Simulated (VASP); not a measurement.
# BiBrO (P4/nmm) in VASP: single point with PBEsol

Aim: the single point of BiBrO with PBEsol.

Program: VASP 6.6.1. These are calculated values, not measurements. Logs are shortened: lines on timing, memory, paths and dates and some standing lists are left out, and cuts for length are marked.

## Step 1: The cell of the first run

It takes space group P4/nmm (No. 129, tetragonal). Conventional cell: a = 3.710 Å, b = 3.710 Å, c = 8.298 Å, α = 90.00°, β = 90.00°, γ = 90.00°. Within 3.0 Å of Bi (site symmetry 4mm) lie 4 O at 2.24 Å. Within 4.0 Å of Br (site symmetry 4mm) lie 4 Bi at 3.04 Å and 4 O at 3.36 Å and 8 Br at 3.71 to 3.76 Å. Within 3.0 Å of O (site symmetry -4m2) lie 4 Bi at 2.24 Å and 4 O at 2.62 Å.

## Step 2: Single point, PBEsol

Input file INCAR:

```
PREC     = Accurate       # precision mode
ENCUT    = 520            # plane-wave cutoff, eV
EDIFF    = 1E-7           # SCF threshold, eV
ISMEAR   = 0              # smearing method
SIGMA    = 0.05           # smearing width, eV
LREAL    = False          # projectors in reciprocal space
LASPH    = True           # aspherical terms in the spheres
NELM     = 80             # most SCF steps
ALGO     = Normal         # electronic algorithm
ISIF     = 2              # what is computed and relaxed
LWAVE    = False          # write WAVECAR
LCHARG   = False          # write CHGCAR
GGA      = PS             # functional
NBANDS   = 37             # bands
```

Input file KPOINTS:

```
Automatic mesh
0
Gamma
  8 8 4
```

Input file POSCAR:

```
BiBrO
1.0
    3.7100000000      0.0000000000      0.0000000000
    0.0000000000      3.7100000000      0.0000000000
    0.0000000000      0.0000000000      8.2976606542
Bi Br O
2 2 2
Direct
    0.0000000000      0.5000000000      0.1511111843
    0.5000000000      0.0000000000      0.8488888157
    0.0000000000      0.5000000000      0.6626818267
    0.5000000000      0.0000000000      0.3373181733
    0.0000000000      0.0000000000      0.0000000000
    0.5000000000      0.5000000000      0.0000000000
```

Potentials or basis: VASP PAW PBE potentials, release 64 (Bi_d, Br, O).

Started as:

```sh
$ cat potpaw_PBE.64/Bi_d/POTCAR potpaw_PBE.64/Br/POTCAR potpaw_PBE.64/O/POTCAR > POTCAR
$ mpirun -np 1 vasp_std > vasp.out
```

OUTCAR:

```text
PREC = Accurate
   ENCUT = 520
   EDIFF = 1E-7
   ISMEAR = 0
   LREAL = False
   LASPH = True
   NELM = 80
   ISIF = 2
   GGA = PS

 ion  position               nearest neighbor table
   1  0.000  0.500  0.151-   5 2.24   6 2.24   5 2.24   6 2.24   4 3.04   4 3.04   4 3.04   4 3.04
                             2 3.63   2 3.63   2 3.63   2 3.63
   2  0.500  0.000  0.849-   5 2.24   6 2.24   6 2.24   5 2.24   3 3.04   3 3.04   3 3.04   3 3.04
                             1 3.63   1 3.63   1 3.63   1 3.63
   3  0.000  0.500  0.663-   2 3.04   2 3.04   2 3.04   2 3.04
   4  0.500  0.000  0.337-   1 3.04   1 3.04   1 3.04   1 3.04
   5  0.000  0.000  0.000-   1 2.24   2 2.24   1 2.24   2 2.24
   6  0.500  0.500  0.000-   1 2.24   2 2.24   2 2.24   1 2.24

  LATTYP: Found a simple tetragonal cell.
 ALAT       =     3.7100000000
 C/A-ratio  =     2.2365662141

  Lattice vectors:

 A1 = (   3.7100000000,   0.0000000000,   0.0000000000)
 A2 = (   0.0000000000,   3.7100000000,   0.0000000000)
 A3 = (   0.0000000000,   0.0000000000,   8.2976606542)

Analysis of symmetry for initial positions (statically):
=====================================================================
 Subroutine PRICEL returns:
 Original cell was already a primitive cell.

 Routine SETGRP: Setting up the symmetry group for a
 simple tetragonal supercell.

 Subroutine GETGRP returns: Found 16 space group operations
 (whereof  8 operations were pure point group operations)
 out of a pool of 16 trial point group operations.

The static configuration has the point symmetry D_2d.
 The point group associated with its full space group is D_4h.

Analysis of symmetry for dynamics (positions and initial velocities):
=====================================================================
 Subroutine PRICEL returns:
 Original cell was already a primitive cell.

 Routine SETGRP: Setting up the symmetry group for a
 simple tetragonal supercell.

 Subroutine GETGRP returns: Found 16 space group operations
 (whereof  8 operations were pure point group operations)
 out of a pool of 16 trial point group operations.

The dynamic configuration has the point symmetry D_2d.
 The point group associated with its full space group is D_4h.

 Subroutine INISYM returns: Found 16 space group operations
 (whereof  8 operations are pure point group operations),
 and found     1 'primitive' translations

----------------------------------------------------------------------------------------

                                     Primitive cell

  volume of cell :     114.2098

  direct lattice vectors                    reciprocal lattice vectors
     3.710000000  0.000000000  0.000000000     0.269541779  0.000000000  0.000000000
     0.000000000  3.710000000  0.000000000     0.000000000  0.269541779  0.000000000
     0.000000000  0.000000000  8.297660654     0.000000000  0.000000000  0.120515895

  length of vectors
     3.710000000  3.710000000  8.297660654     0.269541779  0.269541779  0.120515895

  position of ions in fractional coordinates (direct lattice)
     0.000000000  0.500000000  0.151111184
     0.500000000  0.000000000  0.848888816
     0.000000000  0.500000000  0.662681827
     0.500000000  0.000000000  0.337318173
     0.000000000  0.000000000  0.000000000
     0.500000000  0.500000000  0.000000000

  ion indices of the primitive-cell ions
   primitive index   ion index
                 1           1
                 2           2
                 3           3
                 4           4
                 5           5
                 6           6

----------------------------------------------------------------------------------------

 KPOINTS: Automatic mesh

Automatic generation of k-mesh.
 Grid dimensions read from file:
 generate k-points for:    8    8    4

 Generating k-lattice:

  Cartesian coordinates                     Fractional coordinates (reciprocal lattice)
     0.033692722  0.000000000  0.000000000     0.125000000  0.000000000  0.000000000
     0.000000000  0.033692722  0.000000000     0.000000000  0.125000000  0.000000000
     0.000000000  0.000000000  0.030128974     0.000000000  0.000000000  0.250000000

  Length of vectors
     0.033692722  0.033692722  0.030128974

  Shift w.r.t. Gamma in fractional coordinates (k-lattice)
     0.000000000  0.000000000  0.000000000

 Subroutine IBZKPT returns following result:
 ===========================================

 Found     45 irreducible k-points:

 Following reciprocal coordinates:
            Coordinates               Weight
  0.000000  0.000000  0.000000      1.000000
  0.125000  0.000000  0.000000      4.000000
  0.250000  0.000000  0.000000      4.000000
  0.375000  0.000000  0.000000      4.000000
  0.500000  0.000000  0.000000      2.000000
  0.125000  0.125000  0.000000      4.000000
[... 16 lines left out ...]
  0.375000  0.125000  0.250000     16.000000
  0.500000  0.125000  0.250000      8.000000
 [... further k-points ...]
   k-points           NKPTS =     45   k-points in BZ     NKDIM =     45   number of bands    NBANDS=     37
   number of dos      NEDOS =    301   number of ions     NIONS =      6
   total plane-waves  NPLWV =  50176
   dimension x,y,z NGX =    28 NGY =   28 NGZ =   64
   dimension x,y,z NGXF=    56 NGYF=   56 NGZF=  128
   ions per type =               2   2   2
   NGX,Y,Z   is equivalent  to a cutoff of  12.55, 12.55, 12.82 a.u.
   NGXF,Y,Z  is equivalent  to a cutoff of  25.09, 25.09, 25.65 a.u.
 SYSTEM =  unknown system
   PREC   = accura    normal or accurate (medium, high low for compatibility)
   ISTART =      0    job   : 0-new  1-cont  2-samecut
   ICHARG =      2    charge: 1-file 2-atom 10-const
   ISPIN  =      1    spin polarized calculation?
   LNONCOLLINEAR =      F non collinear calculations
   LSORBIT =      F    spin-orbit coupling
   LASPH  =      T    aspherical Exc in radial PAW
   ENCUT  =  520.0 eV  38.22 Ry    6.18 a.u.   6.90  6.90 15.43*2*pi/ulx,y,z
   NELM   =     80;   NELMIN=  2; NELMDL= -5     # of ELM steps
   EDIFF  = 0.1E-06   stopping-criterion for ELM
   LREAL  =      F    real-space projection
   EDIFFG = 0.1E-05   stopping-criterion for IOM
   NSW    =      0    number of steps for IOM
   IBRION =     -1    ionic relax: 0-MD 1-quasi-New 2-CG
   NFREE  =      0    steps in history (QN), initial steepest desc. (CG)
   ISIF   =      2    stress and relaxation
   ISYM   =      2    0-nonsym 1-usesym 2-fastsym
   POTIM  = 0.5000    time-step for ionic-motion
   TEBEG  =    0.0;   TEEND  =   0.0 temperature during run
   PSTRESS=    0.0 pullay stress
   NELECT =      56.0000    total number of electrons
   NUPDOWN=      -1.0000    fix difference up-down
   EMIN   =  10.00;   EMAX   =-10.00  energy-range for DOS
   EFERMI =   0.00;   METHOD = LEGACY
   ISMEAR =     0;   SIGMA  =   0.05  broadening in eV -4-tet -1-fermi 0-gaus
   EFERMI_NEDOS =   21; number of points for ismear=-14 and -15
   IALGO  =     38    algorithm
   IMIX   =      4    mixing-type and parameters
     AMIX     =   0.40;   BMIX     =  1.00
     AMIX_MAG =   1.60;   BMIX_MAG =  1.00
  volume/ion in A,a.u.               =      19.03       128.45
  Fermi-wavevector in a.u.,A,eV,Ry     =   1.290931  2.439506 22.674146  1.666503
  Thomas-Fermi vector in A             =   2.422732
   LORBIT       =      0    0 simple, 1 ext, 2 COOP (PROOUT), +10 PAW based schemes
   GGA     = PS    functional components
   LHFCALC =     F    Hartree Fock is set to
   AEXX    =    0.0000 exact exchange contribution
   IVDW    =     0    specifies the selected vdW correction
   LEPSILON=     F    determine dielectric tensor
   LRPA    =     F    only Hartree local field effects (RPA)
 non-spin polarized calculation
 Gauss-broadening in eV      SIGMA  =   0.05
  energy-cutoff  :      520.00
  volume of cell :      114.21
 maximum number of plane-waves:      3100
 NGX is ok and might be reduce to    28
   NGX = 13   NGY = 13   NGZ = 31

 number of electron      56.0000009 magnetization

 Free energy of the ion-electron system (eV)
  ---------------------------------------------------
  ext. energy  EPLUGINS =         0.00000000
  ---------------------------------------------------
  free energy    TOTEN  =       -29.27399265 eV

  energy without entropy =      -29.27399265  energy(sigma->0) =      -29.27399265

 E-fermi :   5.6118     XC(G=0): -10.5986

 val. band max:        5.3710927022   @ k =   0.3750   0.0000   0.5000
 cond. band min:       7.7080733630   @ k =   0.0000   0.0000   0.5000
 fundamental gap:      2.3369806608
 Fermi energy:         5.6118017646

 k-point     1 :       0.0000    0.0000    0.0000
  band No.  band energies     occupation
      1     -17.0809      2.00000
      2     -16.7545      2.00000
      3     -16.7247      2.00000
      4     -16.7247      2.00000
      5     -16.6942      2.00000
      6     -16.6432      2.00000
[... 29 lines left out ...]
     36      12.8673      0.00000
     37      13.1324      0.00000

 k-point     2 :       0.1250    0.0000    0.0000
  band No.  band energies     occupation
      1     -17.0737      2.00000
      2     -16.7467      2.00000
      3     -16.7272      2.00000
      4     -16.7224      2.00000
      5     -16.6840      2.00000
      6     -16.6658      2.00000
[... 29 lines left out ...]
     36      13.2967      0.00000
     37      13.3473      0.00000

 k-point     3 :       0.2500    0.0000    0.0000
  band No.  band energies     occupation
      1     -17.0575      2.00000
      2     -16.7993      2.00000
      3     -16.7279      2.00000
      4     -16.7167      2.00000
      5     -16.7088      2.00000
      6     -16.6673      2.00000
[... 29 lines left out ...]
     36      13.9602      0.00000
     37      14.1813      0.00000
[... 761 lines left out ...]
 k-point    23 :       0.3750    0.1250    0.2500
  band No.  band energies     occupation
      1     -17.0388      2.00000
      2     -16.9295      2.00000
      3     -16.7121      2.00000
      4     -16.7051      2.00000
      5     -16.6979      2.00000
      6     -16.6800      2.00000
[... 29 lines left out ...]
     36      14.1467      0.00000
     37      14.6716      0.00000

 k-point    24 :       0.5000    0.1250    0.2500
  band No.  band energies     occupation
      1     -17.0018      2.00000
      2     -17.0018      2.00000
      3     -16.7015      2.00000
      4     -16.7015      2.00000
      5     -16.6957      2.00000
      6     -16.6957      2.00000
[... 29 lines left out ...]
     36      13.8352      0.00000
     37      14.5014      0.00000

 [... further k-points ...]
[... 5 lines left out ...]
  --------------------------------------------------------------------------------------
  -------------------------------------------------------------------------------------
  Total       10.3555787     10.3555787      6.0885813      0.0000000      0.0000000      0.0000000
  in kB      145.2718493    145.2718493     85.4128482      0.0000000      0.0000000      0.0000000
  external PRESSURE =     125.3188489 kB  Pullay stress =       0.0000000 kB

 VOLUME and BASIS-vectors are now :
 -----------------------------------------------------------------------------
  energy-cutoff  :      520.00
  volume of cell :      114.21
      direct lattice vectors                 reciprocal lattice vectors
     3.710000000  0.000000000  0.000000000     0.269541779  0.000000000  0.000000000
     0.000000000  3.710000000  0.000000000     0.000000000  0.269541779  0.000000000
     0.000000000  0.000000000  8.297660654     0.000000000  0.000000000  0.120515895

 POSITION                                       TOTAL-FORCE (eV/Angst)
 -----------------------------------------------------------------------------------
      0.00000      1.85500      1.25387         0.000000      0.000000      1.126756
      1.85500      0.00000      7.04379        -0.000000      0.000000     -1.126756
      0.00000      1.85500      5.49871        -0.000000     -0.000000     -0.470756
      1.85500      0.00000      2.79895        -0.000000      0.000000      0.470756
      0.00000      0.00000      0.00000        -0.000000      0.000000      0.000000
      1.85500      1.85500      0.00000         0.000000     -0.000000      0.000000
 -----------------------------------------------------------------------------------
    total drift:                                0.000000      0.000000      0.000000

  FREE ENERGIE OF THE ION-ELECTRON SYSTEM (eV)
  ---------------------------------------------------
  free  energy   TOTEN  =       -29.2739926520 eV

  energy  without entropy=      -29.2739926520  energy(sigma->0) =      -29.27399265
```

Run time: 4.8 min. Hardware: 1 thread of Oxide Virtual Turin-like, shared host; peak memory 0.27 GiB.

Results:

| Quantity | Value |
| --- | --- |
| Free energy | -29.2740 eV |
| Pressure | 12.5 GPa |
| Largest force | 1.127 eV/Å |
| Band gap on the k mesh | 2.34 eV, indirect (least direct gap 2.83 eV) |

Forces in eV/Å, atoms in the order of the input:
```
Bi   0.000  0.000  1.127
Bi   0.000  0.000 -1.127
Br   0.000  0.000 -0.471
Br   0.000  0.000  0.471
O    0.000  0.000  0.000
O    0.000  0.000  0.000
```

Levels at points of the mesh, in eV from the valence-band top:
| k point | band 26 | band 27 | band 28 | band 29 | band 30 | band 31 |
| --- | --- | --- | --- | --- | --- | --- |
| (0.00, 0.00, 0.00) | -1.30 | -1.30 | -0.91 | 2.59 | 3.21 | 5.06 |
| (0.50, 0.00, 0.00) | -0.89 | -0.24 | -0.24 | 4.37 | 4.37 | 5.08 |
| (0.50, 0.50, 0.00) | -1.40 | -1.30 | -1.30 | 3.15 | 3.15 | 5.04 |
| (0.00, 0.00, 0.50) | -1.00 | -1.00 | -0.50 | 2.34 | 2.67 | 4.83 |
| (0.50, 0.00, 0.50) | -0.90 | -0.32 | -0.32 | 4.22 | 4.22 | 5.11 |
| (0.50, 0.50, 0.50) | -1.66 | -1.30 | -1.30 | 3.93 | 3.93 | 5.43 |

Caveat: the PAW data sets were made with another functional, which shifts forces and pressure a little; spin-orbit coupling is left out, which moves the levels of the heavy elements. A k mesh can miss the band edges.
